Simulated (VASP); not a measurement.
# BaAlSi (Amm2) in VASP: further runs, part 2 of 2

VASP 6.6.1.

## 3. Electric field gradients, r2SCAN (shortest bond scaled by 0.82)

Input file POSCAR:

```
BaAlSi
1.0
    4.3076144190      0.0000000000      0.0000000000
   -2.1538072095      3.7305035166      0.0000000000
    0.0000000000      0.0000000000      5.2258549700
Ba Al Si
1 1 1
Direct
    0.0000000000      0.0000000000      0.0000000000
    0.6366666667      0.2733333333      0.5000000000
    0.3633333333      0.7266666667      0.5000000000
```

Input file INCAR.step1:

```
PREC = Accurate
ENCUT = 520
ISMEAR = -1
SIGMA = 0.05
LREAL = False
LASPH = True
NELM = 80
NBANDS = 16
GGA = PE
ALGO = Normal
EDIFF = 1E-4
LWAVE = True
LCHARG = False
```

Input file INCAR.step2:

```
PREC = Accurate
ENCUT = 520
EDIFF = 1E-8
ISMEAR = -1
SIGMA = 0.05
LREAL = False
LASPH = True
NELM = 80
ALGO = Normal
ISIF = 2
LWAVE = False
LCHARG = False
METAGGA = R2SCAN
LMIXTAU = True
LEFG = True
NBANDS = 16
ISTART = 1
```

Input file KPOINTS:

```
Automatic mesh
0
Gamma
  8 8 6
```

Potentials or basis: VASP PAW PBE potentials, release 64 (Ba_sv, Al, Si).

Started as:

```sh
> cat potpaw_PBE.64/Ba_sv/POTCAR potpaw_PBE.64/Al/POTCAR potpaw_PBE.64/Si/POTCAR > POTCAR
> cp INCAR.step1 INCAR
> mpirun -np 1 vasp_std > vasp.out
> cp INCAR.step2 INCAR
> mpirun -np 1 vasp_std > vasp.out
```

OUTCAR:

```text
PREC = Accurate
   ENCUT = 520
   EDIFF = 1E-8
   ISMEAR = -1
   LREAL = False
   LASPH = True
   NELM = 80
   ISIF = 2
   METAGGA = R2SCAN
   ISTART = 1

 ion  position               nearest neighbor table
   1  0.000  0.000  0.000-   2 3.54   3 3.54   2 3.54   3 3.54   2 3.54   2 3.54   3 3.54   3 3.54
                             2 3.77   2 3.77   3 3.77   3 3.77
   2  0.637  0.273  0.500-   3 2.04   3 2.74   3 2.74   1 3.54   1 3.54   1 3.54   1 3.54   1 3.77
                             1 3.77
   3  0.363  0.727  0.500-   2 2.04   2 2.74   2 2.74   1 3.54   1 3.54   1 3.54   1 3.54   1 3.77
                             1 3.77

  LATTYP: Found a hexagonal cell.
 ALAT       =     4.3076144190
 C/A-ratio  =     1.2131668394

  Lattice vectors:

 A1 = (   4.3076144190,   0.0000000000,   0.0000000000)
 A2 = (  -2.1538072095,   3.7305035166,   0.0000000000)
 A3 = (   0.0000000000,   0.0000000000,   5.2258549700)

Analysis of symmetry for initial positions (statically):
=====================================================================
 Subroutine PRICEL returns:
 Original cell was already a primitive cell.

[... 656 lines left out ...]
      0.00000      0.00000      0.00000         0.000000     -0.052281      0.000000
      2.15381      1.01967      2.61293        -0.000000      6.871464      0.000000
     -0.00000      2.71083      2.61293         0.000000     -6.819183      0.000000
 -----------------------------------------------------------------------------------
    total drift:                                0.000008      0.000052     -0.000000

  FREE ENERGIE OF THE ION-ELECTRON SYSTEM (eV)
  ---------------------------------------------------
  free  energy   TOTEN  =       -42.0415428692 eV

  energy  without entropy=      -42.0259835526  energy(sigma->0) =      -42.03376321

 Electric field gradients (V/A^2)
---------------------------------------------------------------------
 ion       V_xx      V_yy      V_zz      V_xy      V_xz      V_yz
---------------------------------------------------------------------
   1       1.205    33.954   -35.159     0.000     0.000     0.000
   2      30.984   -38.212     7.229    -0.000    -0.000     0.000
   3      17.129   -26.791     9.661     0.000     0.000    -0.000
---------------------------------------------------------------------

 Electric field gradients after diagonalization (V/A^2)
 (convention: |V_zz| > |V_xx| > |V_yy|)
----------------------------------------------------------------------
 ion       V_xx      V_yy      V_zz     asymmetry (V_yy - V_xx)/ V_zz
----------------------------------------------------------------------
   1      33.954     1.205   -35.159       0.931
   2      30.984     7.229   -38.212       0.622
   3      17.129     9.661   -26.791       0.279
----------------------------------------------------------------------

           NMR quadrupolar parameters

 Cq : quadrupolar parameter    Cq=e*Q*V_zz/h
 eta: asymmetry parameters     (V_yy - V_xx)/ V_zz
 Q  : nuclear electric quadrupole moment in mb (millibarn)
----------------------------------------------------------------------
 ion       Cq(MHz)       eta       Q (mb)
----------------------------------------------------------------------
   1      -0.085       0.931       1.000
   2      -0.092       0.622       1.000
   3      -0.065       0.279       1.000
----------------------------------------------------------------------
```

OSZICAR.step1:

```text
N       E                     dE             d eps       ncg     rms          rms(c)
DAV:   1     0.683187455848E+02    0.68319E+02   -0.65193E+03  2688   0.868E+02
DAV:   2    -0.726159353991E+01   -0.75580E+02   -0.70895E+02  3656   0.149E+02
DAV:   3    -0.113338645389E+02   -0.40723E+01   -0.40443E+01  3888   0.341E+01
DAV:   4    -0.114248995827E+02   -0.91035E-01   -0.91019E-01  3488   0.518E+00
DAV:   5    -0.114275383658E+02   -0.26388E-02   -0.26387E-02  4152   0.686E-01    0.503E+00
DAV:   6    -0.110231850063E+02    0.40435E+00   -0.56868E-01  3592   0.323E+00    0.303E+00
DAV:   7    -0.109945403102E+02    0.28645E-01   -0.23427E-01  3712   0.216E+00    0.112E+00
DAV:   8    -0.109933784211E+02    0.11619E-02   -0.24755E-02  3160   0.843E-01    0.252E-01
DAV:   9    -0.109934800828E+02   -0.10166E-03   -0.14997E-03  3568   0.270E-01    0.115E-01
DAV:  10    -0.109935612186E+02   -0.81136E-04   -0.18337E-04  3352   0.816E-02
   1 F= -.10993561E+02 E0= -.10985079E+02  d E =-.169638E-01
```

It took 5.1 min on 1 thread of AMD EPYC 9R45 (Zen 5), shared host; peak memory 0.27 GiB.

What came out:

- Free energy: -42.0415 eV
- Pressure: 5.2 GPa
- Largest force: 6.871 eV/Å
- Band gap on the k mesh: zero (an odd number of electrons rules out a gap without spin polarisation)
- Largest electric field gradient by atom: Ba -35.2; Al -38.2; Si -26.8 V/Å²

Forces on the atoms (eV/Å):
```
Ba   0.000 -0.052  0.000
Al   0.000  6.871  0.000
Si   0.000 -6.819  0.000
```

Stress tensor (GPa, compression positive):
```
-1.25  0.00  0.00
 0.00 17.14  0.00
 0.00  0.00 -0.33
```

Electric field gradients, principal values (V/Å²):
```csv
atom,least,middle,greatest (by size)
1 Ba,1.205,33.954,-35.159
2 Al,7.229,30.984,-38.212
3 Si,9.661,17.129,-26.791
```

Caveat: the cell differs from its parent crystal (shortest bond scaled by 0.82); the stress differs along the axes, from -1 to 17 GPa; without QUAD_EFG the Cq values of the log hold for a quadrupole moment of 1 mb, not for the nuclei; the PAW data sets were made with another functional, which shifts forces and pressure a little; spin-orbit coupling is left out, which moves the levels of the heavy elements.

## 4. Electric field gradients, r2SCAN (shortest bond scaled by 0.82)

POSCAR is that of step 3.

Input file INCAR.step1:

```
SYSTEM = BaAlSi
PREC = Accurate ; ENCUT = 520
ISMEAR = -1 ; SIGMA = 0.05
LREAL = .FALSE. ; LASPH = .TRUE.
NELM = 60 ; NBANDS = 16
GGA = PE ; ALGO = Normal
EDIFF = 1E-4 ; LWAVE = .TRUE.
LCHARG = .FALSE.
```

Input file INCAR.step2:

```
SYSTEM = BaAlSi
PREC = Accurate ; ENCUT = 520
EDIFF = 1E-8 ; ISMEAR = -1
SIGMA = 0.05 ; LREAL = .FALSE.
LASPH = .TRUE. ; NELM = 60
ALGO = Normal ; ISIF = 2
LWAVE = .FALSE. ; LCHARG = .FALSE.
METAGGA = R2SCAN ; LMIXTAU = .TRUE.
LEFG = .TRUE. ; NBANDS = 16
ISTART = 1
```

Input file KPOINTS:

```
regular mesh
0
G
  8 8 6
  0 0 0
```

Potentials or basis: VASP PAW PBE potentials, release 64 (Ba_sv, Al, Si).

Started as:

```sh
> cat potpaw_PBE.64/Ba_sv/POTCAR potpaw_PBE.64/Al/POTCAR potpaw_PBE.64/Si/POTCAR > POTCAR
> cp INCAR.step1 INCAR
> mpirun -np 1 vasp_std > vasp.out
> cp INCAR.step2 INCAR
> mpirun -np 1 vasp_std > vasp.out
```

OUTCAR:

```text
SYSTEM = BaAlSi
   PREC = Accurate
   ENCUT = 520
   EDIFF = 1E-8
   ISMEAR = -1
   LREAL = .FALSE.
   LASPH = .TRUE.
   NELM = 60
   ISIF = 2
   METAGGA = R2SCAN
   ISTART = 1

 ion  position               nearest neighbor table
   1  0.000  0.000  0.000-   2 3.54   3 3.54   2 3.54   3 3.54   2 3.54   2 3.54   3 3.54   3 3.54
                             2 3.77   2 3.77   3 3.77   3 3.77
   2  0.637  0.273  0.500-   3 2.04   3 2.74   3 2.74   1 3.54   1 3.54   1 3.54   1 3.54   1 3.77
                             1 3.77
   3  0.363  0.727  0.500-   2 2.04   2 2.74   2 2.74   1 3.54   1 3.54   1 3.54   1 3.54   1 3.77
                             1 3.77

  LATTYP: Found a hexagonal cell.
 ALAT       =     4.3076144190
 C/A-ratio  =     1.2131668394

  Lattice vectors:

 A1 = (   4.3076144190,   0.0000000000,   0.0000000000)
 A2 = (  -2.1538072095,   3.7305035166,   0.0000000000)
 A3 = (   0.0000000000,   0.0000000000,   5.2258549700)

Analysis of symmetry for initial positions (statically):
=====================================================================
[... 658 lines left out ...]
 -----------------------------------------------------------------------------------
      0.00000      0.00000      0.00000         0.000000     -0.052281      0.000000
      2.15381      1.01967      2.61293        -0.000000      6.871464      0.000000
     -0.00000      2.71083      2.61293         0.000000     -6.819183      0.000000
 -----------------------------------------------------------------------------------
    total drift:                                0.000008      0.000052     -0.000000

  FREE ENERGIE OF THE ION-ELECTRON SYSTEM (eV)
  ---------------------------------------------------
  free  energy   TOTEN  =       -42.0415428692 eV

  energy  without entropy=      -42.0259835526  energy(sigma->0) =      -42.03376321

 Electric field gradients (V/A^2)
---------------------------------------------------------------------
 ion       V_xx      V_yy      V_zz      V_xy      V_xz      V_yz
---------------------------------------------------------------------
   1       1.205    33.954   -35.159     0.000     0.000     0.000
   2      30.984   -38.212     7.229    -0.000    -0.000     0.000
   3      17.129   -26.791     9.661     0.000     0.000    -0.000
---------------------------------------------------------------------

 Electric field gradients after diagonalization (V/A^2)
 (convention: |V_zz| > |V_xx| > |V_yy|)
----------------------------------------------------------------------
 ion       V_xx      V_yy      V_zz     asymmetry (V_yy - V_xx)/ V_zz
----------------------------------------------------------------------
   1      33.954     1.205   -35.159       0.931
   2      30.984     7.229   -38.212       0.622
   3      17.129     9.661   -26.791       0.279
----------------------------------------------------------------------

           NMR quadrupolar parameters

 Cq : quadrupolar parameter    Cq=e*Q*V_zz/h
 eta: asymmetry parameters     (V_yy - V_xx)/ V_zz
 Q  : nuclear electric quadrupole moment in mb (millibarn)
----------------------------------------------------------------------
 ion       Cq(MHz)       eta       Q (mb)
----------------------------------------------------------------------
   1      -0.085       0.931       1.000
   2      -0.092       0.622       1.000
   3      -0.065       0.279       1.000
----------------------------------------------------------------------
```

OUTCAR.step1:

```text
SYSTEM = BaAlSi
   PREC = Accurate
   ENCUT = 520
   ISMEAR = -1
   LREAL = .FALSE.
   LASPH = .TRUE.
[... 683 lines left out ...]
      0.00000      0.00000      0.00000         0.000000     -0.044111      0.000000
      2.15381      1.01967      2.61293        -0.000000      6.746774      0.000000
     -0.00000      2.71083      2.61293         0.000000     -6.702663      0.000000
 -----------------------------------------------------------------------------------
    total drift:                                0.000001      0.001150      0.000000

  FREE ENERGIE OF THE ION-ELECTRON SYSTEM (eV)
  ---------------------------------------------------
  free  energy   TOTEN  =       -10.9935612186 eV

  energy  without entropy=      -10.9765974370  energy(sigma->0) =      -10.98507933
```

OSZICAR.step1:

```text
N       E                     dE             d eps       ncg     rms          rms(c)
DAV:   1     0.683187455848E+02    0.68319E+02   -0.65193E+03  2688   0.868E+02
DAV:   2    -0.726159353991E+01   -0.75580E+02   -0.70895E+02  3656   0.149E+02
DAV:   3    -0.113338645389E+02   -0.40723E+01   -0.40443E+01  3888   0.341E+01
DAV:   4    -0.114248995827E+02   -0.91035E-01   -0.91019E-01  3488   0.518E+00
DAV:   5    -0.114275383658E+02   -0.26388E-02   -0.26387E-02  4152   0.686E-01    0.503E+00
DAV:   6    -0.110231850063E+02    0.40435E+00   -0.56868E-01  3592   0.323E+00    0.303E+00
DAV:   7    -0.109945403102E+02    0.28645E-01   -0.23427E-01  3712   0.216E+00    0.112E+00
DAV:   8    -0.109933784211E+02    0.11619E-02   -0.24755E-02  3160   0.843E-01    0.252E-01
DAV:   9    -0.109934800828E+02   -0.10166E-03   -0.14997E-03  3568   0.270E-01    0.115E-01
DAV:  10    -0.109935612186E+02   -0.81136E-04   -0.18337E-04  3352   0.816E-02
   1 F= -.10993561E+02 E0= -.10985079E+02  d E =-.169638E-01
```

Run time: 5.4 min. Hardware: 1 thread of AMD EPYC 9R45 (Zen 5), shared host; peak memory 0.27 GiB.

What came out:

- Free energy: -42.0415 eV
- Pressure: 5.2 GPa
- Largest force: 6.871 eV/Å
- Band gap on the k mesh: zero (an odd number of electrons rules out a gap without spin polarisation)
- Largest electric field gradient by atom: Ba -35.2; Al -38.2; Si -26.8 V/Å²

Forces in eV/Å, atoms in the order of the input:
```
Ba   0.000 -0.052  0.000
Al   0.000  6.871  0.000
Si   0.000 -6.819  0.000
```

Stress tensor (GPa, compression positive):
```
-1.25  0.00  0.00
 0.00 17.14  0.00
 0.00  0.00 -0.33
```

Electric field gradients, principal values (V/Å²):
```
atom  least  middle  greatest (by size)
1 Ba  1.205  33.954             -35.159
2 Al  7.229  30.984             -38.212
3 Si  9.661  17.129             -26.791
```

Caveat: the cell differs from its parent crystal (shortest bond scaled by 0.82); the stress differs along the axes, from -1 to 17 GPa; without QUAD_EFG the Cq values of the log hold for a quadrupole moment of 1 mb, not for the nuclei; the PAW data sets were made with another functional, which shifts forces and pressure a little; spin-orbit coupling is left out, which moves the levels of the heavy elements.
